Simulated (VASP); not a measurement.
# Re2C (P6_3/mmc) in VASP: a series of runs, part 2 of 2

VASP 6.6.1. The steps go on from the part before.

### Step 5. Relaxation of shape and atoms at fixed volume, PBEsol (11.05 Å³/atom)

This run uses another cell than the first one, of 11.05 Å³/atom.

INCAR reads:

```
SYSTEM = Re2C
PREC = Accurate
ENCUT = 600
EDIFF = 1E-7
ISMEAR = 0
SIGMA = 0.1
LREAL = .FALSE.
LASPH = .TRUE.
NELM = 100
ALGO = Fast
ISIF = 4
LWAVE = .FALSE.
LCHARG = .FALSE.
GGA = PS
IBRION = 2
NSW = 50
EDIFFG = -0.01
```

KPOINTS reads:

```
regular mesh
0
G
  12 12 4
  0 0 0
```

POSCAR reads:

```
Re2C
1.0
    2.8061787678      0.0000000000      0.0000000000
   -1.4030893839      2.4302221005      0.0000000000
    0.0000000000      0.0000000000      9.7217701969
Re C
4 2
Direct
    0.3333333333      0.6666666667      0.6083709098
    0.6666666667      0.3333333333      0.1083709098
    0.6666666667      0.3333333333      0.3916290902
    0.3333333333      0.6666666667      0.8916290902
    0.3333333333      0.6666666667      0.2500000000
    0.6666666667      0.3333333333      0.7500000000
```

Potentials or basis: VASP PAW PBE potentials, release 64 (Re, C).

The run is started by

```bash
$ cat potpaw_PBE.64/Re/POTCAR potpaw_PBE.64/C/POTCAR > POTCAR
$ mpirun -np 1 vasp_std > vasp.out
```

OUTCAR:

```text
SYSTEM = Re2C
   PREC = Accurate
   ENCUT = 600
   EDIFF = 1E-7
   ISMEAR = 0
   LREAL = .FALSE.
   LASPH = .TRUE.
   NELM = 100
   ISIF = 4
   GGA = PS
   IBRION = 2
   NSW = 50
   EDIFFG = -0.01

 ion  position               nearest neighbor table
   1  0.333  0.667  0.608-   6 2.13   6 2.13   6 2.13   3 2.66   3 2.66   3 2.66   4 2.75
   2  0.667  0.333  0.108-   5 2.13   5 2.13   5 2.13   4 2.66   4 2.66   4 2.66   3 2.75
   3  0.667  0.333  0.392-   5 2.13   5 2.13   5 2.13   1 2.66   1 2.66   1 2.66   2 2.75
   4  0.333  0.667  0.892-   6 2.13   6 2.13   6 2.13   2 2.66   2 2.66   2 2.66   1 2.75
   5  0.333  0.667  0.250-   2 2.13   3 2.13   2 2.13   3 2.13   2 2.13   3 2.13
   6  0.667  0.333  0.750-   1 2.13   4 2.13   1 2.13   4 2.13   1 2.13   4 2.13

  LATTYP: Found a hexagonal cell.
 ALAT       =     2.8061787678
 C/A-ratio  =     3.4644158485

  Lattice vectors:

 A1 = (   2.8061787678,   0.0000000000,   0.0000000000)
 A2 = (  -1.4030893839,   2.4302221005,   0.0000000000)
 A3 = (   0.0000000000,   0.0000000000,   9.7217701969)

Analysis of symmetry for initial positions (statically):
=====================================================================
 Subroutine PRICEL returns:
 Original cell was already a primitive cell.
[... 190 lines left out ...]
  -------------------------------------------------------------------------------------
  Total        6.5026183      6.5026183      7.5975073     -0.0000000      0.0000000      0.0000000
  in kB      157.1419710    157.1419710    183.6010074     -0.0000000      0.0000000      0.0000000
  external PRESSURE =     165.9616498 kB  Pullay stress =       0.0000000 kB
[... 107 lines left out ...]
--------------------------------------- Ionic step        4  -------------------------------------------

 number of electron      35.9999999 magnetization

 Free energy of the ion-electron system (eV)
  ---------------------------------------------------
  ext. energy  EPLUGINS =         0.00000000
  ---------------------------------------------------
  free energy    TOTEN  =       -73.20708881 eV

  energy without entropy =      -73.20268006  energy(sigma->0) =      -73.20488444

 E-fermi :   9.2678     XC(G=0): -14.0998

 val. band max:        9.2476424626   @ k =   0.2500   0.2500   0.2500
 cond. band min:       9.3381583336   @ k =   0.2500   0.0000   0.5000
 fundamental gap:      0.0905158710
 Fermi energy:         9.2677684061

 k-point     1 :       0.0000    0.0000    0.0000
  band No.  band energies     occupation
      1      -5.6326      2.00000
      2      -4.9014      2.00000
      3      -0.7693      2.00000
      4       0.4969      2.00000
      5       2.8856      2.00000
      6       3.6093      2.00000
[... 589 lines left out ...]
     21      11.1106      0.00000
     22      11.2289      0.00000

 [... further k-points ...]

------------------------ aborting loop because EDIFF is reached ----------------------------------------

  FORCE on cell =-STRESS in cart. coord.  units (eV):
  Direction    XX          YY          ZZ          XY          YZ          ZX
  --------------------------------------------------------------------------------------
  -------------------------------------------------------------------------------------
  Total        6.7159519      6.7159519      6.7847538     -0.0000000      0.0000000     -0.0000000
  in kB      162.2973798    162.2973798    163.9600436     -0.0000000      0.0000000     -0.0000000
  external PRESSURE =     162.8516011 kB  Pullay stress =       0.0000000 kB
[... 21 lines left out ...]
  FREE ENERGIE OF THE ION-ELECTRON SYSTEM (eV)
  ---------------------------------------------------
  free  energy   TOTEN  =       -73.2070888074 eV

  energy  without entropy=      -73.2026800637  energy(sigma->0) =      -73.20488444

 reached required accuracy - stopping structural energy minimisation
```

OSZICAR:

```text
N       E                     dE             d eps       ncg     rms          rms(c)
DAV:   1     0.357244122079E+03    0.35724E+03   -0.16549E+04  4456   0.221E+03
DAV:   2    -0.933557042714E+01   -0.36658E+03   -0.34293E+03  4746   0.988E+02
DAV:   3    -0.684377354752E+02   -0.59102E+02   -0.55764E+02  4732   0.578E+02
[... 120 lines left out ...]
RMM:   4    -0.732070879202E+02   -0.26724E-05   -0.34862E-05  3379   0.320E-02    0.625E-03
RMM:   5    -0.732070885675E+02   -0.64723E-06   -0.93558E-06  3114   0.208E-02    0.673E-03
RMM:   6    -0.732070886736E+02   -0.10610E-06   -0.22648E-06  2233   0.277E-02    0.677E-03
RMM:   7    -0.732070887705E+02   -0.96940E-07   -0.12085E-06  2149   0.240E-02    0.165E-03
RMM:   8    -0.732070888074E+02   -0.36919E-07   -0.41156E-07  1914   0.256E-02
   4 F= -.73207089E+02 E0= -.73204884E+02  d E =-.630967E-02
```

CONTCAR:

```text
Re2C
   1.00000000000000
     2.8035302449582082   -0.0000000000000000    0.0000000000000000
    -1.4017651224791041    2.4279284124373124    0.0000000000000000
     0.0000000000000000    0.0000000000000000    9.7401473788993229
  Re              C
     4     2
Direct
     0.3333333332999970    0.6666666667000030    0.6078996779648536
     0.6666666667000030    0.3333333332999970    0.1078996779648536
     0.6666666667000030    0.3333333332999970    0.3921003220351464
     0.3333333332999970    0.6666666667000030    0.8921003220351464
     0.3333333332999970    0.6666666667000030    0.2500000000000000
     0.6666666667000030    0.3333333332999970    0.7500000000000000

  0.00000000E+00  0.00000000E+00  0.00000000E+00
  0.00000000E+00  0.00000000E+00  0.00000000E+00
  0.00000000E+00  0.00000000E+00  0.00000000E+00
  0.00000000E+00  0.00000000E+00  0.00000000E+00
  0.00000000E+00  0.00000000E+00  0.00000000E+00
  0.00000000E+00  0.00000000E+00  0.00000000E+00
```

It took 21 min on 1 thread of Oxide Virtual Turin-like, shared host; peak memory 0.24 GiB.

Results:

| Quantity | Value |
| --- | --- |
| Free energy | -73.2071 eV |
| Energy gained by relaxing | 1.1 meV/atom |
| Ionic steps | 4 |
| Pressure after relaxing | 16.3 GPa |
| Largest force after relaxing | 0.008 eV/Å |
| Band gap on the k mesh | zero (bands 18 and 19 overlap by 3.50 eV) |

Forces on the atoms (eV/Å):
```
Re   0.000  0.000  0.008
Re   0.000  0.000  0.008
Re   0.000  0.000 -0.008
Re   0.000  0.000 -0.008
C    0.000  0.000  0.000
C    0.000  0.000  0.000
```

Step by step:
```csv
step,energy change (eV),largest force (eV/Å),pressure (GPa),volume (Å³)
1,0.0000,0.2916,16.60,66.30
2,0.0095,0.6146,15.78,66.30
3,-0.0062,0.0566,16.24,66.30
4,-0.0063,0.0078,16.29,66.30
```

Final structure:
```
CELL_PARAMETERS angstrom
2.80353 0.00000 0.00000
-1.40177 2.42793 0.00000
0.00000 0.00000 9.74015
ATOMIC_POSITIONS crystal
Re 0.33333 0.66667 0.60790
Re 0.66667 0.33333 0.10790
Re 0.66667 0.33333 0.39210
Re 0.33333 0.66667 0.89210
C 0.33333 0.66667 0.25000
C 0.66667 0.33333 0.75000
```

Levels at points of the mesh, in eV from the Fermi level:
| k point | band 14 | band 15 | band 16 | band 17 | band 18 | band 19 | band 20 | band 21 | band 22 |
| --- | --- | --- | --- | --- | --- | --- | --- | --- | --- |
| (0.00, 0.00, 0.00) | -2.10 | -2.10 | -2.03 | -2.03 | -1.90 | 0.23 | 0.43 | 0.52 | 0.59 |
| (0.50, 0.00, 0.00) | -1.66 | -1.54 | -1.01 | -0.18 | 1.98 | 2.17 | 3.03 | 3.34 | 3.45 |
| (0.00, 0.00, 0.50) | -2.26 | -2.26 | -2.26 | -1.16 | -1.16 | -1.16 | -1.16 | 0.90 | 0.91 |
| (0.50, 0.00, 0.50) | -2.68 | -0.71 | -0.71 | -0.17 | -0.17 | 2.83 | 2.84 | 3.42 | 3.66 |

Caveat: the PAW data sets were made with another functional, which shifts forces and pressure a little; spin-orbit coupling is left out, which moves the levels of the heavy elements.

### Step 6. Relaxation of shape and atoms at fixed volume, PBEsol (11.73 Å³/atom)

INCAR reads:

```
ALGO     = Fast           # electronic algorithm
EDIFF    = 1E-6           # SCF threshold, eV
EDIFFG   = -0.01          # ionic threshold
ENCUT    = 600            # plane-wave cutoff, eV
GGA      = PS             # functional
IBRION   = 2              # ionic algorithm
ISIF     = 4              # what is computed and relaxed
ISMEAR   = 0              # smearing method
LASPH    = T              # aspherical terms in the spheres
LCHARG   = F              # write CHGCAR
LREAL    = F              # projectors in reciprocal space
LWAVE    = F              # write WAVECAR
NELM     = 60             # most SCF steps
NSW      = 50             # ionic steps
PREC     = Accurate       # precision mode
SIGMA    = 0.1            # smearing width, eV
```

KPOINTS reads:

```
k-points
0
Gamma
  12 12 4
```

Changes to POSCAR since step 5:

```diff
@@ -2,5 +2,5 @@
 1.0
-    2.8061787678      0.0000000000      0.0000000000
-   -1.4030893839      2.4302221005      0.0000000000
-    0.0000000000      0.0000000000      9.7217701969
+    2.8628845258      0.0000000000      0.0000000000
+   -1.4314422629      2.4793307275      0.0000000000
+    0.0000000000      0.0000000000      9.9182225236
 Re C
```

Potentials or basis: VASP PAW PBE potentials, release 64 (Re, C).

The run is started by

```bash
$ cat potpaw_PBE.64/Re/POTCAR potpaw_PBE.64/C/POTCAR > POTCAR
$ mpirun -np 1 vasp_std > vasp.out
```

OUTCAR:

```text
EDIFF = 1E-6
   EDIFFG = -0.01
   ENCUT = 600
   GGA = PS
   IBRION = 2
   ISIF = 4
   ISMEAR = 0
   LASPH = T
   LREAL = F
   NELM = 60
   NSW = 50
   PREC = Accurate

 ion  position               nearest neighbor table
   1  0.333  0.667  0.608-   6 2.17   6 2.17   6 2.17   3 2.71   3 2.71   3 2.71   4 2.81
   2  0.667  0.333  0.108-   5 2.17   5 2.17   5 2.17   4 2.71   4 2.71   4 2.71   3 2.81
   3  0.667  0.333  0.392-   5 2.17   5 2.17   5 2.17   1 2.71   1 2.71   1 2.71   2 2.81
   4  0.333  0.667  0.892-   6 2.17   6 2.17   6 2.17   2 2.71   2 2.71   2 2.71   1 2.81
   5  0.333  0.667  0.250-   2 2.17   3 2.17   2 2.17   3 2.17   2 2.17   3 2.17
   6  0.667  0.333  0.750-   1 2.17   4 2.17   1 2.17   4 2.17   1 2.17   4 2.17

  LATTYP: Found a hexagonal cell.
 ALAT       =     2.8628845258
 C/A-ratio  =     3.4644158485

  Lattice vectors:

 A1 = (   2.8628845258,   0.0000000000,   0.0000000000)
 A2 = (  -1.4314422629,   2.4793307275,   0.0000000000)
 A3 = (   0.0000000000,   0.0000000000,   9.9182225236)

Analysis of symmetry for initial positions (statically):
=====================================================================
 Subroutine PRICEL returns:
 Original cell was already a primitive cell.
[... 230 lines left out ...]
  -------------------------------------------------------------------------------------
  Total       -4.8075127     -4.8075127     -4.1020378      0.0000000      0.0000000     -0.0000000
  in kB     -109.4104684   -109.4104684    -93.3551118      0.0000000      0.0000000     -0.0000000
  external PRESSURE =    -104.0586829 kB  Pullay stress =       0.0000000 kB
[... 27 lines left out ...]
--------------------------------------- Ionic step        3  -------------------------------------------

 number of electron      36.0000000 magnetization

 Free energy of the ion-electron system (eV)
  ---------------------------------------------------
  ext. energy  EPLUGINS =         0.00000000
  ---------------------------------------------------
  free energy    TOTEN  =       -73.26479432 eV

  energy without entropy =      -73.25997340  energy(sigma->0) =      -73.26238386

 E-fermi :   8.4529     XC(G=0): -13.7730

 val. band max:        8.4106458102   @ k =   0.2500   0.1667   0.0000
 cond. band min:       8.4551043440   @ k =   0.2500   0.2500   0.2500
 fundamental gap:      0.0444585338
 Fermi energy:         8.4528509834

 k-point     1 :       0.0000    0.0000    0.0000
  band No.  band energies     occupation
      1      -5.9272      2.00000
      2      -5.2801      2.00000
      3      -1.1154      2.00000
      4       0.1740      2.00000
      5       2.5677      2.00000
      6       3.0520      2.00000
[... 589 lines left out ...]
     21      10.1281      0.00000
     22      10.3125      0.00000

 [... further k-points ...]

------------------------ aborting loop because EDIFF is reached ----------------------------------------

  FORCE on cell =-STRESS in cart. coord.  units (eV):
  Direction    XX          YY          ZZ          XY          YZ          ZX
  --------------------------------------------------------------------------------------
  -------------------------------------------------------------------------------------
  Total       -4.6234620     -4.6234620     -4.5809072      0.0000000     -0.0000000      0.0000000
  in kB     -105.2218004   -105.2218004   -104.2533293      0.0000000     -0.0000000      0.0000000
  external PRESSURE =    -104.8989767 kB  Pullay stress =       0.0000000 kB
[... 21 lines left out ...]
  FREE ENERGIE OF THE ION-ELECTRON SYSTEM (eV)
  ---------------------------------------------------
  free  energy   TOTEN  =       -73.2647943157 eV

  energy  without entropy=      -73.2599734033  energy(sigma->0) =      -73.26238386

 reached required accuracy - stopping structural energy minimisation
```

Wall time 11 min (1 thread of Oxide Virtual Turin-like, shared host); peak memory 0.25 GiB.

What came out:

| Property | Result |
| --- | --- |
| Free energy | -73.2648 eV |
| Energy gained by relaxing | 0.2 meV/atom |
| Ionic steps | 3 |
| Pressure after relaxing | -10.5 GPa |
| Largest force after relaxing | 0.010 eV/Å |
| Band gap on the k mesh | zero (bands 18 and 19 overlap by 3.15 eV) |

Forces on the atoms (eV/Å):
```
Re   0.000  0.000  0.010
Re   0.000  0.000  0.010
Re   0.000  0.000 -0.010
Re   0.000  0.000 -0.010
C    0.000  0.000  0.000
C    0.000  0.000  0.000
```

Stress tensor (GPa, compression positive):
```
-10.52   0.00   0.00
  0.00 -10.52   0.00
  0.00   0.00 -10.43
```

Step by step:
```csv
step,energy change (eV),largest force (eV/Å),pressure (GPa),volume (Å³)
1,0.0000,0.0632,-10.45,70.40
2,-0.0002,0.0744,-10.41,70.40
3,-0.0010,0.0095,-10.49,70.40
```

Final structure:
```xyz
6
Lattice="2.8656 0.0000 0.0000 -1.4328 2.4817 0.0000 0.0000 0.0000 9.8993" Properties=species:S:1:pos:R:3 pbc="T T T"
Re    0.0000    1.6545    6.0208
Re    1.4328    0.8272    1.0711
Re    1.4328    0.8272    3.8785
Re    0.0000    1.6545    8.8282
C     0.0000    1.6545    2.4748
C     1.4328    0.8272    7.4245
```

Caveat: the PAW data sets were made with another functional, which shifts forces and pressure a little; spin-orbit coupling is left out, which moves the levels of the heavy elements.

### Step 7. Summary

| task | cell | cutoff (eV) | gap on the mesh (eV) | pressure (GPa) | largest force (eV/Å) |
| --- | --- | --- | --- | --- | --- |
| single point | a = 2.866, b = 2.866, c = 9.900 Å, angles 90.0, 90.0, 120.0°, 6 atoms, atomic positions A | 520 | none | -10.4 | 0.14 |
| single point | a = 2.896, b = 2.896, c = 9.976 Å, angles 90.0, 90.0, 120.0°, 6 atoms, atomic positions B | 520 | none | -20.8 | 0.13 |
| relaxation of shape and atoms at fixed volume | relaxed from a = 2.774, b = 2.774, c = 9.638 Å, angles 90.0, 90.0, 120.0°, 6 atoms, atomic positions C | 600 | none | 33.4 | - |
| relaxation of shape and atoms at fixed volume | relaxed from a = 2.806, b = 2.806, c = 9.722 Å, angles 90.0, 90.0, 120.0°, 6 atoms, atomic positions D | 600 | none | 16.3 | 0.01 |
| relaxation of shape and atoms at fixed volume | relaxed from a = 2.863, b = 2.863, c = 9.918 Å, angles 90.0, 90.0, 120.0°, 6 atoms, atomic positions D | 600 | none | -10.5 | 0.01 |

Alike in all rows: level PBEsol; potentials or basis VASP PAW PBE potentials, release 64 (Re, C); no spin polarisation; k mesh 12 × 12 × 4; smearing gaussian 0.1 eV.

Caveats: the PAW data sets were made with another functional, which shifts forces and pressure a little; spin-orbit coupling is left out, which moves the levels of the heavy elements; the cell stands under tension (at least some runs).

Total energies depend on the potentials used, so only differences within one code and one set of settings carry meaning.

The gap in the log of VASP goes by the Fermi energy; the results here count the filled bands.